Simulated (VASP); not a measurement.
# CaOsO3 (Pm-3m) in VASP: single point with r2SCAN

Aim: the single point of CaOsO3 with r2SCAN.

All numbers are computed with VASP 6.6.1; they aren't measurements. Logs are shortened: lines on timing, memory, paths and dates and some standing lists are left out, and cuts for length are marked.

## (1) The cell of the first run

The structure is cubic, space group Pm-3m (No. 221). Conventional cell: a = 3.952 Å, b = 3.952 Å, c = 3.952 Å, α = 90.00°, β = 90.00°, γ = 90.00°. Ca (site symmetry m-3m) has 12 O at 2.79 Å and 8 Os at 3.42 Å within 3.7 Å. Within 2.6 Å of Os (site symmetry m-3m) lie 6 O at 1.98 Å. O (site symmetry 4/mmm) has 2 Os at 1.98 Å within 2.6 Å.

## (2) Single point, r2SCAN

File POSCAR:

```
CaOsO3
1.0
    3.9521630000      0.0000000000      0.0000000000
    0.0000000000      3.9521630000      0.0000000000
    0.0000000000      0.0000000000      3.9521630000
Ca Os O
1 1 3
Direct
    0.0000000000      0.0000000000      0.0000000000
    0.5000000000      0.5000000000      0.5000000000
    0.5000000000      0.5000000000      0.0000000000
    0.5000000000      0.0000000000      0.5000000000
    0.0000000000      0.5000000000      0.5000000000
```

File INCAR.step1:

```
SYSTEM = CaOsO3
  ALGO = Normal
  EDIFF = 1E-5
  ENCUT = 660
  GGA = PE
  GGA_COMPAT = .FALSE.
  ISMEAR = 1
  LASPH = .TRUE.
  LCHARG = .FALSE.
  LREAL = .FALSE.
  LWAVE = .TRUE.
  NBANDS = 26
  NELM = 120
  PREC = Accurate
  SIGMA = 0.1
```

File INCAR.step2:

```
SYSTEM = CaOsO3
  ALGO = Normal
  EDIFF = 1E-6
  ENCUT = 660
  GGA_COMPAT = .FALSE.
  ISIF = 2
  ISMEAR = 1
  ISTART = 1
  LASPH = .TRUE.
  LCHARG = .FALSE.
  LMIXTAU = .TRUE.
  LREAL = .FALSE.
  LWAVE = .FALSE.
  METAGGA = R2SCAN
  NBANDS = 26
  NELM = 120
  PREC = Accurate
  SIGMA = 0.1
```

File KPOINTS:

```
k-points
0
G
  6 6 6
  0 0 0
```

Potentials or basis: VASP PAW PBE potentials, release 64 (Ca_sv, Os, O).

Run with:

```bash
> cat potpaw_PBE.64/Ca_sv/POTCAR potpaw_PBE.64/Os/POTCAR potpaw_PBE.64/O/POTCAR > POTCAR
> cp INCAR.step1 INCAR
> mpirun -np 1 vasp_std > vasp.out
> cp INCAR.step2 INCAR
> mpirun -np 1 vasp_std > vasp.out
```

OUTCAR:

```text
SYSTEM = CaOsO3
   EDIFF = 1E-6
   ENCUT = 660
   ISIF = 2
   ISMEAR = 1
   ISTART = 1
   LASPH = .TRUE.
   LREAL = .FALSE.
   METAGGA = R2SCAN
   NELM = 120
   PREC = Accurate

 ion  position               nearest neighbor table
   1  0.000  0.000  0.000-
   2  0.500  0.500  0.500-   3 1.98   4 1.98   5 1.98   3 1.98   4 1.98   5 1.98
   3  0.500  0.500  0.000-   2 1.98   2 1.98
   4  0.500  0.000  0.500-   2 1.98   2 1.98
   5  0.000  0.500  0.500-   2 1.98   2 1.98

  LATTYP: Found a simple cubic cell.
 ALAT       =     3.9521630000

  Lattice vectors:

 A1 = (   3.9521630000,   0.0000000000,   0.0000000000)
 A2 = (   0.0000000000,   3.9521630000,   0.0000000000)
 A3 = (   0.0000000000,   0.0000000000,   3.9521630000)

Analysis of symmetry for initial positions (statically):
=====================================================================
 Subroutine PRICEL returns:
 Original cell was already a primitive cell.

 Routine SETGRP: Setting up the symmetry group for a
 simple cubic supercell.

 Subroutine GETGRP returns: Found 48 space group operations
 (whereof 48 operations were pure point group operations)
 out of a pool of 48 trial point group operations.

The static configuration has the point symmetry O_h .

Analysis of symmetry for dynamics (positions and initial velocities):
=====================================================================
 Subroutine PRICEL returns:
 Original cell was already a primitive cell.

 Routine SETGRP: Setting up the symmetry group for a
 simple cubic supercell.

 Subroutine GETGRP returns: Found 48 space group operations
 (whereof 48 operations were pure point group operations)
 out of a pool of 48 trial point group operations.

The dynamic configuration has the point symmetry O_h .

 Subroutine INISYM returns: Found 48 space group operations
 (whereof 48 operations are pure point group operations),
 and found     1 'primitive' translations

----------------------------------------------------------------------------------------

                                     Primitive cell

  volume of cell :      61.7312

  direct lattice vectors                    reciprocal lattice vectors
     3.952163000  0.000000000  0.000000000     0.253026001  0.000000000  0.000000000
     0.000000000  3.952163000  0.000000000     0.000000000  0.253026001  0.000000000
     0.000000000  0.000000000  3.952163000     0.000000000  0.000000000  0.253026001

  length of vectors
     3.952163000  3.952163000  3.952163000     0.253026001  0.253026001  0.253026001

  position of ions in fractional coordinates (direct lattice)
     0.000000000  0.000000000  0.000000000
     0.500000000  0.500000000  0.500000000
     0.500000000  0.500000000  0.000000000
     0.500000000  0.000000000  0.500000000
     0.000000000  0.500000000  0.500000000

  ion indices of the primitive-cell ions
   primitive index   ion index
                 1           1
                 2           2
                 3           3
                 4           4
                 5           5

----------------------------------------------------------------------------------------

 KPOINTS: k-points

Automatic generation of k-mesh.
 Grid dimensions read from file:
 generate k-points for:    6    6    6

 Generating k-lattice:

  Cartesian coordinates                     Fractional coordinates (reciprocal lattice)
     0.042171000  0.000000000  0.000000000     0.166666667  0.000000000  0.000000000
     0.000000000  0.042171000  0.000000000     0.000000000  0.166666667  0.000000000
     0.000000000  0.000000000  0.042171000     0.000000000  0.000000000  0.166666667

  Length of vectors
     0.042171000  0.042171000  0.042171000

  Shift w.r.t. Gamma in fractional coordinates (k-lattice)
     0.000000000  0.000000000  0.000000000

 Subroutine IBZKPT returns following result:
 ===========================================

 Found     20 irreducible k-points:

 Following reciprocal coordinates:
            Coordinates               Weight
  0.000000  0.000000  0.000000      1.000000
  0.166667  0.000000  0.000000      6.000000
  0.333333  0.000000  0.000000      6.000000
  0.500000  0.000000  0.000000      3.000000
  0.166667  0.166667  0.000000     12.000000
  0.333333  0.166667  0.000000     24.000000
[... 12 lines left out ...]
  0.500000  0.500000  0.333333      6.000000
  0.500000  0.500000  0.500000      1.000000
   k-points           NKPTS =     20   k-points in BZ     NKDIM =     20   number of bands    NBANDS=     26
   number of dos      NEDOS =    301   number of ions     NIONS =      5
   total plane-waves  NPLWV =  46656
   dimension x,y,z NGX =    36 NGY =   36 NGZ =   36
   dimension x,y,z NGXF=    72 NGYF=   72 NGZF=   72
   ions per type =               1   1   3
   NGX,Y,Z   is equivalent  to a cutoff of  15.14, 15.14, 15.14 a.u.
   NGXF,Y,Z  is equivalent  to a cutoff of  30.29, 30.29, 30.29 a.u.
 SYSTEM =  CaOsO3
   PREC   = accura    normal or accurate (medium, high low for compatibility)
   ISTART =      1    job   : 0-new  1-cont  2-samecut
   ICHARG =      0    charge: 1-file 2-atom 10-const
   ISPIN  =      1    spin polarized calculation?
   LNONCOLLINEAR =      F non collinear calculations
   LSORBIT =      F    spin-orbit coupling
   LASPH  =      T    aspherical Exc in radial PAW
   ENCUT  =  660.0 eV  48.51 Ry    6.96 a.u.   8.28  8.28  8.28*2*pi/ulx,y,z
   NELM   =    120;   NELMIN=  2; NELMDL=  0     # of ELM steps
   EDIFF  = 0.1E-05   stopping-criterion for ELM
   LREAL  =      F    real-space projection
   EDIFFG = 0.1E-04   stopping-criterion for IOM
   NSW    =      0    number of steps for IOM
   IBRION =     -1    ionic relax: 0-MD 1-quasi-New 2-CG
   NFREE  =      0    steps in history (QN), initial steepest desc. (CG)
   ISIF   =      2    stress and relaxation
   ISYM   =      2    0-nonsym 1-usesym 2-fastsym
   POTIM  = 0.5000    time-step for ionic-motion
   TEBEG  =    0.0;   TEEND  =   0.0 temperature during run
   PSTRESS=    0.0 pullay stress
   NELECT =      36.0000    total number of electrons
   NUPDOWN=      -1.0000    fix difference up-down
   EMIN   =  10.00;   EMAX   =-10.00  energy-range for DOS
   EFERMI =   0.00;   METHOD = LEGACY
   ISMEAR =     1;   SIGMA  =   0.10  broadening in eV -4-tet -1-fermi 0-gaus
   EFERMI_NEDOS =   21; number of points for ismear=-14 and -15
   IALGO  =     38    algorithm
   IMIX   =      4    mixing-type and parameters
     AMIX     =   0.40;   BMIX     =  1.00
     AMIX_MAG =   1.60;   BMIX_MAG =  1.00
  volume/ion in A,a.u.               =      12.35        83.32
  Fermi-wavevector in a.u.,A,eV,Ry     =   1.367752  2.584677 25.453053  1.870747
  Thomas-Fermi vector in A             =   2.493777
   LORBIT       =      0    0 simple, 1 ext, 2 COOP (PROOUT), +10 PAW based schemes
   METAGGA = R2SCAN    functional components
   LHFCALC =     F    Hartree Fock is set to
   AEXX    =    0.0000 exact exchange contribution
   IVDW    =     0    specifies the selected vdW correction
   LEPSILON=     F    determine dielectric tensor
   LRPA    =     F    only Hartree local field effects (RPA)
 non-spin polarized calculation
 Methfessel and Paxton  Order N= 1 SIGMA  =   0.10
  energy-cutoff  :      660.00
  volume of cell :       61.73
 maximum number of plane-waves:      2408
 NGX is ok and might be reduce to    36
   NGX = 17   NGY = 17   NGZ = 17

 number of electron      36.0000009 magnetization

 Free energy of the ion-electron system (eV)
  ---------------------------------------------------
  ext. energy  EPLUGINS =         0.00000000
  ---------------------------------------------------
  free energy    TOTEN  =       -86.60996002 eV

  energy without entropy =      -86.60202998  energy(sigma->0) =      -86.60731667

 E-fermi :   5.8706     XC(G=0): -11.8406

 val. band max:        5.8583918963   @ k =   0.5000   0.0000   0.0000
 cond. band min:       5.8807156097   @ k =   0.3333   0.3333   0.1667
 fundamental gap:      0.0223237134
 Fermi energy:         5.8705503307

 k-point     1 :       0.0000    0.0000    0.0000
  band No.  band energies     occupation
      1     -37.8355      2.00000
      2     -17.9082      2.00000
      3     -17.9082      2.00000
      4     -17.9082      2.00000
      5     -16.0205      2.00000
      6     -15.0026      2.00000
[... 18 lines left out ...]
     25      10.0965      0.00000
     26      10.0965      0.00000

 k-point     2 :       0.1667    0.0000    0.0000
  band No.  band energies     occupation
      1     -37.8344      2.00000
      2     -17.9721      2.00000
      3     -17.9060      2.00000
      4     -17.9060      2.00000
      5     -15.8625      2.00000
      6     -14.9959      2.00000
[... 18 lines left out ...]
     25      10.0232      0.00000
     26      10.2477      0.00000

 k-point     3 :       0.3333    0.0000    0.0000
  band No.  band energies     occupation
      1     -37.8321      2.00000
      2     -18.0871      2.00000
      3     -17.9016      2.00000
      4     -17.9016      2.00000
      5     -15.5631      2.00000
      6     -14.9824      2.00000
[... 18 lines left out ...]
     25      10.5385      0.00000
     26      10.5410      0.00000

 k-point     4 :       0.5000    0.0000    0.0000
  band No.  band energies     occupation
      1     -37.8309      2.00000
      2     -18.1398      2.00000
      3     -17.8995      2.00000
      4     -17.8995      2.00000
      5     -15.4264      2.00000
      6     -14.9756      2.00000
[... 18 lines left out ...]
     25      10.6724      0.00000
     26      10.6724      0.00000

 k-point     5 :       0.1667    0.1667    0.0000
  band No.  band energies     occupation
      1     -37.8332      2.00000
      2     -17.9828      2.00000
      3     -17.9393      2.00000
      4     -17.9037      2.00000
      5     -15.7219      2.00000
      6     -14.9447      2.00000
[... 18 lines left out ...]
     25      10.1417      0.00000
     26      10.2386      0.00000

 k-point     6 :       0.3333    0.1667    0.0000
  band No.  band energies     occupation
      1     -37.8310      2.00000
      2     -18.0661      2.00000
      3     -17.9375      2.00000
      4     -17.8991      2.00000
      5     -15.4650      2.00000
      6     -14.9090      2.00000
[... 311 lines left out ...]
 k-point    17 :       0.3333    0.3333    0.3333
  band No.  band energies     occupation
      1     -37.8259      2.00000
      2     -17.9957      2.00000
      3     -17.9614      2.00000
      4     -17.9614      2.00000
      5     -14.8386      2.00000
      6     -14.5966      2.00000
[... 18 lines left out ...]
     25      11.5469      0.00000
     26      11.5471      0.00000

 k-point    18 :       0.5000    0.3333    0.3333
  band No.  band energies     occupation
      1     -37.8249      2.00000
      2     -17.9986      2.00000
      3     -17.9677      2.00000
      4     -17.9495      2.00000
      5     -14.7628      2.00000
      6     -14.6110      2.00000
[... 18 lines left out ...]
     25      11.5465      0.00000
     26      12.4428      0.00000

 k-point    19 :       0.5000    0.5000    0.3333
  band No.  band energies     occupation
      1     -37.8239      2.00000
      2     -17.9806      2.00000
      3     -17.9806      2.00000
      4     -17.9470      2.00000
      5     -14.7107      2.00000
      6     -14.4525      2.00000
[... 18 lines left out ...]
     25      11.9612      0.00000
     26      12.4196      0.00000

 k-point    20 :       0.5000    0.5000    0.5000
  band No.  band energies     occupation
      1     -37.8229      2.00000
      2     -17.9662      2.00000
      3     -17.9662      2.00000
      4     -17.9662      2.00000
      5     -14.4732      2.00000
      6     -14.4732      2.00000
[... 18 lines left out ...]
     25      12.0504      0.00000
     26      13.0555      0.00000

------------------------ aborting loop because EDIFF is reached ----------------------------------------

  FORCE on cell =-STRESS in cart. coord.  units (eV):
  Direction    XX          YY          ZZ          XY          YZ          ZX
  --------------------------------------------------------------------------------------
  -------------------------------------------------------------------------------------
  Total       -1.8485743     -1.8485743     -1.8485743      0.0000000      0.0000000     -0.0000000
  in kB      -47.9780901    -47.9780901    -47.9780901      0.0000000      0.0000000     -0.0000000
  external PRESSURE =     -47.9780901 kB  Pullay stress =       0.0000000 kB

 VOLUME and BASIS-vectors are now :
 -----------------------------------------------------------------------------
  energy-cutoff  :      660.00
  volume of cell :       61.73
      direct lattice vectors                 reciprocal lattice vectors
     3.952163000  0.000000000  0.000000000     0.253026001  0.000000000  0.000000000
     0.000000000  3.952163000  0.000000000     0.000000000  0.253026001  0.000000000
     0.000000000  0.000000000  3.952163000     0.000000000  0.000000000  0.253026001

 POSITION                                       TOTAL-FORCE (eV/Angst)
 -----------------------------------------------------------------------------------
      0.00000      0.00000      0.00000         0.000000      0.000000      0.000000
      1.97608      1.97608      1.97608         0.000000      0.000000      0.000000
      1.97608      1.97608      0.00000         0.000000      0.000000      0.000000
      1.97608      0.00000      1.97608         0.000000      0.000000      0.000000
      0.00000      1.97608      1.97608         0.000000      0.000000      0.000000
 -----------------------------------------------------------------------------------
    total drift:                                0.000000      0.000000      0.000000

  FREE ENERGIE OF THE ION-ELECTRON SYSTEM (eV)
  ---------------------------------------------------
  free  energy   TOTEN  =       -86.6099600172 eV

  energy  without entropy=      -86.6020299834  energy(sigma->0) =      -86.60731667
```

Run time: 2.9 min. Hardware: 1 thread of Intel Xeon 8481C, shared host; peak memory 0.24 GiB.

What came out:

```yaml
Free_energy: -86.6100 eV
Pressure: -4.8 GPa
Band_gap_on_the_k_mesh: zero (bands 18 and 19 overlap by 3.94 eV)
```

Caveat: the cell stands under tension; the PAW data sets were made with another functional, which shifts forces and pressure a little; spin-orbit coupling is left out, which moves the levels of the heavy elements.

The gap in the log of VASP goes by the Fermi energy; the results here count the filled bands.